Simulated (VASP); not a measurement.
# Ta2O5 (Pmmm) in VASP: notebook, part 2 of 2

VASP 6.6.1. The steps go on from the part before.

### Step 4. Relaxation of shape and atoms at fixed volume, PBEsol (11.45 Å³/atom)

Input file INCAR:

```
PREC = Accurate
ENCUT = 600
EDIFF = 1E-7
ISMEAR = 0
SIGMA = 0.02
LREAL = F
LASPH = T
NELM = 80
ALGO = Normal
ISIF = 4
LWAVE = F
LCHARG = F
GGA = PS
IBRION = 2
NSW = 50
EDIFFG = -0.01
```

Input file KPOINTS:

```
Automatic mesh
0
Gamma
  10 10 6
```

Input file POSCAR:

```
Ta2O5
1.0
    3.5662602874      0.0000000000      0.0000000000
    0.0000000000      3.7307433467      0.0000000000
    0.0000000000      0.0000000000      6.0263046499
Ta O
2 5
Direct
    0.5000000000      0.0000000000      0.5000000000
    0.0000000000      0.0000000000      0.0000000000
    0.0000000000      0.0000000000      0.3227122220
    0.0000000000      0.0000000000      0.6772877780
    0.5000000000      0.5000000000      0.5000000000
    0.5000000000      0.0000000000      0.0000000000
    0.0000000000      0.5000000000      0.0000000000
```

Potentials or basis: VASP PAW PBE potentials, release 64 (Ta_pv, O).

Command:

```
> cat potpaw_PBE.64/Ta_pv/POTCAR potpaw_PBE.64/O/POTCAR > POTCAR
> mpirun -np 1 vasp_std > vasp.out
```

OUTCAR:

```text
PREC = Accurate
   ENCUT = 600
   EDIFF = 1E-7
   ISMEAR = 0
   LREAL = F
   LASPH = T
   NELM = 80
   ISIF = 4
   GGA = PS
   IBRION = 2
   NSW = 50
   EDIFFG = -0.01

 ion  position               nearest neighbor table
   1  0.500  0.000  0.500-   5 1.87   5 1.87   3 2.08   4 2.08   3 2.08   4 2.08   2 3.50   2 3.50
                             2 3.50   2 3.50
   2  0.000  0.000  0.000-   6 1.78   6 1.78   7 1.87   7 1.87   3 1.94   4 1.94   1 3.50   1 3.50
                             1 3.50   1 3.50
   3  0.000  0.000  0.323-   2 1.94   1 2.08   1 2.08
   4  0.000  0.000  0.677-   2 1.94   1 2.08   1 2.08
   5  0.500  0.500  0.500-   1 1.87   1 1.87
   6  0.500  0.000  0.000-   2 1.78   2 1.78
   7  0.000  0.500  0.000-   2 1.87   2 1.87

  LATTYP: Found a simple orthorhombic cell.
 ALAT       =     3.5662602874
 B/A-ratio  =     1.0461220007
 C/A-ratio  =     1.6898106600

  Lattice vectors:

 A1 = (   3.5662602874,   0.0000000000,   0.0000000000)
 A2 = (   0.0000000000,   3.7307433467,   0.0000000000)
 A3 = (   0.0000000000,   0.0000000000,   6.0263046499)

Analysis of symmetry for initial positions (statically):
=====================================================================
 Subroutine PRICEL returns:
 Original cell was already a primitive cell.

 Routine SETGRP: Setting up the symmetry group for a
 simple orthorhombic supercell.

 Subroutine GETGRP returns: Found  8 space group operations
 (whereof  8 operations were pure point group operations)
 out of a pool of  8 trial point group operations.

The static configuration has the point symmetry D_2h.

Analysis of symmetry for dynamics (positions and initial velocities):
=====================================================================
 Subroutine PRICEL returns:
 Original cell was already a primitive cell.

 Routine SETGRP: Setting up the symmetry group for a
 simple orthorhombic supercell.

 Subroutine GETGRP returns: Found  8 space group operations
 (whereof  8 operations were pure point group operations)
 out of a pool of  8 trial point group operations.

The dynamic configuration has the point symmetry D_2h.

 Subroutine INISYM returns: Found  8 space group operations
 (whereof  8 operations are pure point group operations),
 and found     1 'primitive' translations

----------------------------------------------------------------------------------------

                                     Primitive cell

  volume of cell :      80.1788

  direct lattice vectors                    reciprocal lattice vectors
     3.566260287  0.000000000  0.000000000     0.280405781  0.000000000  0.000000000
     0.000000000  3.730743347  0.000000000     0.000000000  0.268043097  0.000000000
     0.000000000  0.000000000  6.026304650     0.000000000  0.000000000  0.165939171

  length of vectors
     3.566260287  3.730743347  6.026304650     0.280405781  0.268043097  0.165939171

  position of ions in fractional coordinates (direct lattice)
     0.500000000  0.000000000  0.500000000
     0.000000000  0.000000000  0.000000000
     0.000000000  0.000000000  0.322712222
     0.000000000  0.000000000  0.677287778
     0.500000000  0.500000000  0.500000000
[... 46 lines left out ...]
  0.500000  0.000000  0.000000      1.000000
[... 16 lines left out ...]
  0.400000  0.300000  0.000000      4.000000
  0.500000  0.300000  0.000000      2.000000
 [... further k-points ...]
   k-points           NKPTS =    144   k-points in BZ     NKDIM =    144   number of bands    NBANDS=     31
   number of dos      NEDOS =    301   number of ions     NIONS =      7
   total plane-waves  NPLWV =  40320
   dimension x,y,z NGX =    28 NGY =   30 NGZ =   48
   dimension x,y,z NGXF=    56 NGYF=   60 NGZF=   96
   ions per type =               2   5
   NGX,Y,Z   is equivalent  to a cutoff of  13.05, 13.37, 13.24 a.u.
   NGXF,Y,Z  is equivalent  to a cutoff of  26.11, 26.74, 26.48 a.u.
 SYSTEM =  unknown system
   PREC   = accura    normal or accurate (medium, high low for compatibility)
   ISTART =      0    job   : 0-new  1-cont  2-samecut
   ICHARG =      2    charge: 1-file 2-atom 10-const
   ISPIN  =      1    spin polarized calculation?
   LNONCOLLINEAR =      F non collinear calculations
   LSORBIT =      F    spin-orbit coupling
   LASPH  =      T    aspherical Exc in radial PAW
   ENCUT  =  600.0 eV  44.10 Ry    6.64 a.u.   7.12  7.45 12.04*2*pi/ulx,y,z
   NELM   =     80;   NELMIN=  2; NELMDL= -5     # of ELM steps
   EDIFF  = 0.1E-06   stopping-criterion for ELM
   LREAL  =      F    real-space projection
   EDIFFG = -.1E-01   stopping-criterion for IOM
   NSW    =     50    number of steps for IOM
   IBRION =      2    ionic relax: 0-MD 1-quasi-New 2-CG
   NFREE  =      1    steps in history (QN), initial steepest desc. (CG)
   ISIF   =      4    stress and relaxation
   ISYM   =      2    0-nonsym 1-usesym 2-fastsym
   POTIM  = 0.5000    time-step for ionic-motion
   TEBEG  =    0.0;   TEEND  =   0.0 temperature during run
   PSTRESS=    0.0 pullay stress
   NELECT =      52.0000    total number of electrons
   NUPDOWN=      -1.0000    fix difference up-down
   EMIN   =  10.00;   EMAX   =-10.00  energy-range for DOS
   EFERMI =   0.00;   METHOD = LEGACY
   ISMEAR =     0;   SIGMA  =   0.02  broadening in eV -4-tet -1-fermi 0-gaus
   EFERMI_NEDOS =   21; number of points for ismear=-14 and -15
   IALGO  =     38    algorithm
   IMIX   =      4    mixing-type and parameters
     AMIX     =   0.40;   BMIX     =  1.00
     AMIX_MAG =   1.60;   BMIX_MAG =  1.00
  volume/ion in A,a.u.               =      11.45        77.30
  Fermi-wavevector in a.u.,A,eV,Ry     =   1.417064  2.677863 27.321454  2.008070
  Thomas-Fermi vector in A             =   2.538333
   LORBIT       =      0    0 simple, 1 ext, 2 COOP (PROOUT), +10 PAW based schemes
   GGA     = PS    functional components
   LHFCALC =     F    Hartree Fock is set to
   AEXX    =    0.0000 exact exchange contribution
   IVDW    =     0    specifies the selected vdW correction
   LEPSILON=     F    determine dielectric tensor
   LRPA    =     F    only Hartree local field effects (RPA)
 conjugate gradient relaxation of ions
 non-spin polarized calculation
 Gauss-broadening in eV      SIGMA  =   0.02
  energy-cutoff  :      600.00
  volume of cell :       80.18
 maximum number of plane-waves:      2702
   NGX = 15   NGY = 15   NGZ = 25

--------------------------------------- Ionic step        1  -------------------------------------------

 number of electron      52.0000013 magnetization

 Free energy of the ion-electron system (eV)
  ---------------------------------------------------
  ext. energy  EPLUGINS =         0.00000000
  ---------------------------------------------------
  free energy    TOTEN  =       -67.71926011 eV

  energy without entropy =      -67.71926011  energy(sigma->0) =      -67.71926011

------------------------ aborting loop because EDIFF is reached ----------------------------------------

  FORCE on cell =-STRESS in cart. coord.  units (eV):
  Direction    XX          YY          ZZ          XY          YZ          ZX
  --------------------------------------------------------------------------------------
  -------------------------------------------------------------------------------------
  Total       19.9942258     20.2574782     16.8805301      0.0000000      0.0000000      0.0000000
  in kB      399.5357826    404.7962394    337.3161765      0.0000000      0.0000000      0.0000000
  external PRESSURE =     380.5493995 kB  Pullay stress =       0.0000000 kB
[... 192 lines left out ...]
--------------------------------------- Ionic step        6  -------------------------------------------

 number of electron      52.0000012 magnetization

 Free energy of the ion-electron system (eV)
  ---------------------------------------------------
  ext. energy  EPLUGINS =         0.00000000
  ---------------------------------------------------
  free energy    TOTEN  =       -67.73421013 eV

  energy without entropy =      -67.73421013  energy(sigma->0) =      -67.73421013

 E-fermi :   3.4973     XC(G=0): -11.3446

 val. band max:        3.3125532731   @ k =   0.5000   0.5000   0.0000
 cond. band min:       3.7328958827   @ k =   0.5000   0.0000   0.0000
 fundamental gap:      0.4203426096
 Fermi energy:         3.4972855078

 k-point     1 :       0.0000    0.0000    0.0000
  band No.  band energies     occupation
      1     -32.9737      2.00000
      2     -32.7658      2.00000
      3     -32.5611      2.00000
      4     -30.8073      2.00000
      5     -30.6589      2.00000
      6     -30.3394      2.00000
[... 805 lines left out ...]
     30       7.6000      0.00000
     31       9.0862      0.00000

 [... further k-points ...]

------------------------ aborting loop because EDIFF is reached ----------------------------------------

  FORCE on cell =-STRESS in cart. coord.  units (eV):
  Direction    XX          YY          ZZ          XY          YZ          ZX
  --------------------------------------------------------------------------------------
  -------------------------------------------------------------------------------------
  Total       18.2807382     18.3353043     18.3164116      0.0000000      0.0000000      0.0000000
  in kB      365.2959169    366.3862864    366.0087624      0.0000000      0.0000000      0.0000000
  external PRESSURE =     365.8969886 kB  Pullay stress =       0.0000000 kB
[... 22 lines left out ...]
  FREE ENERGIE OF THE ION-ELECTRON SYSTEM (eV)
  ---------------------------------------------------
  free  energy   TOTEN  =       -67.7342101330 eV

  energy  without entropy=      -67.7342101330  energy(sigma->0) =      -67.73421013

 reached required accuracy - stopping structural energy minimisation
```

Wall time 24 min (1 thread of Oxide Virtual Turin-like, shared host); peak memory 0.42 GiB.

What came out:

```
Free energy                  : -67.7342 eV
Energy gained by relaxing    : 2.1 meV/atom
Ionic steps                  : 6
Pressure after relaxing      : 36.6 GPa
Largest force after relaxing : 0.010 eV/Å
Band gap on the k mesh       : 0.42 eV (least direct gap 0.54 eV)
```

Forces on the atoms (eV/Å):
```
Ta   0.000  0.000  0.000
Ta   0.000  0.000  0.000
O    0.000  0.000  0.010
O    0.000  0.000 -0.010
O    0.000  0.000  0.000
O    0.000  0.000  0.000
O    0.000  0.000  0.000
```

Step by step:
```tsv
step	energy change (eV)	largest force (eV/Å)	pressure (GPa)	volume (Å³)
1	0.0000	0.1506	38.05	80.18
2	-0.0035	0.0931	35.67	80.18
3	-0.0137	0.1228	36.73	80.18
4	-0.0116	0.1699	36.40	80.18
5	-0.0150	0.0121	36.59	80.18
6	-0.0150	0.0099	36.59	80.18
```

Final structure:
```cif
data_structure
_symmetry_space_group_name_H-M 'P 1'
_symmetry_Int_Tables_number 1
_cell_length_a 3.5857
_cell_length_b 3.7430
_cell_length_c 5.9740
_cell_angle_alpha 90.000
_cell_angle_beta 90.000
_cell_angle_gamma 90.000
_cell_volume 80.18
loop_
_atom_site_label
_atom_site_type_symbol
_atom_site_fract_x
_atom_site_fract_y
_atom_site_fract_z
_atom_site_occupancy
Ta1 Ta 0.50000 0.00000 0.50000 1
Ta2 Ta 0.00000 0.00000 0.00000 1
O1 O 0.00000 0.00000 0.32376 1
O2 O 0.00000 0.00000 0.67624 1
O3 O 0.50000 0.50000 0.50000 1
O4 O 0.50000 0.00000 0.00000 1
O5 O 0.00000 0.50000 0.00000 1
```

Caveat: the PAW data sets were made with another functional, which shifts forces and pressure a little; spin-orbit coupling is left out, which moves the levels of the heavy elements.

### Step 5. Summary

```tsv
task	cell	cutoff (eV)	gap on the mesh (eV)	pressure (GPa)	largest force (eV/Å)
single point	a = 3.582, b = 3.741, c = 5.984 Å, 7 atoms	520	0.42	37.1	0.05
single point	a = 3.606, b = 3.773, c = 6.094 Å, 7 atoms	520	0.37	25.6	0.04
relaxation of shape and atoms at fixed volume	relaxed from a = 3.566, b = 3.731, c = 6.026 Å, 7 atoms	600	0.42	36.6	0.01
```

Alike in all rows: level PBEsol; potentials or basis VASP PAW PBE potentials, release 64 (Ta_pv, O); no spin polarisation; k mesh 10 × 10 × 6; smearing gaussian 0.02 eV.

Caveats: the PAW data sets were made with another functional, which shifts forces and pressure a little; spin-orbit coupling is left out, which moves the levels of the heavy elements; the cell stands under pressure (at least some runs).

Total energies depend on the potentials used, so only differences within one code and one set of settings carry meaning.
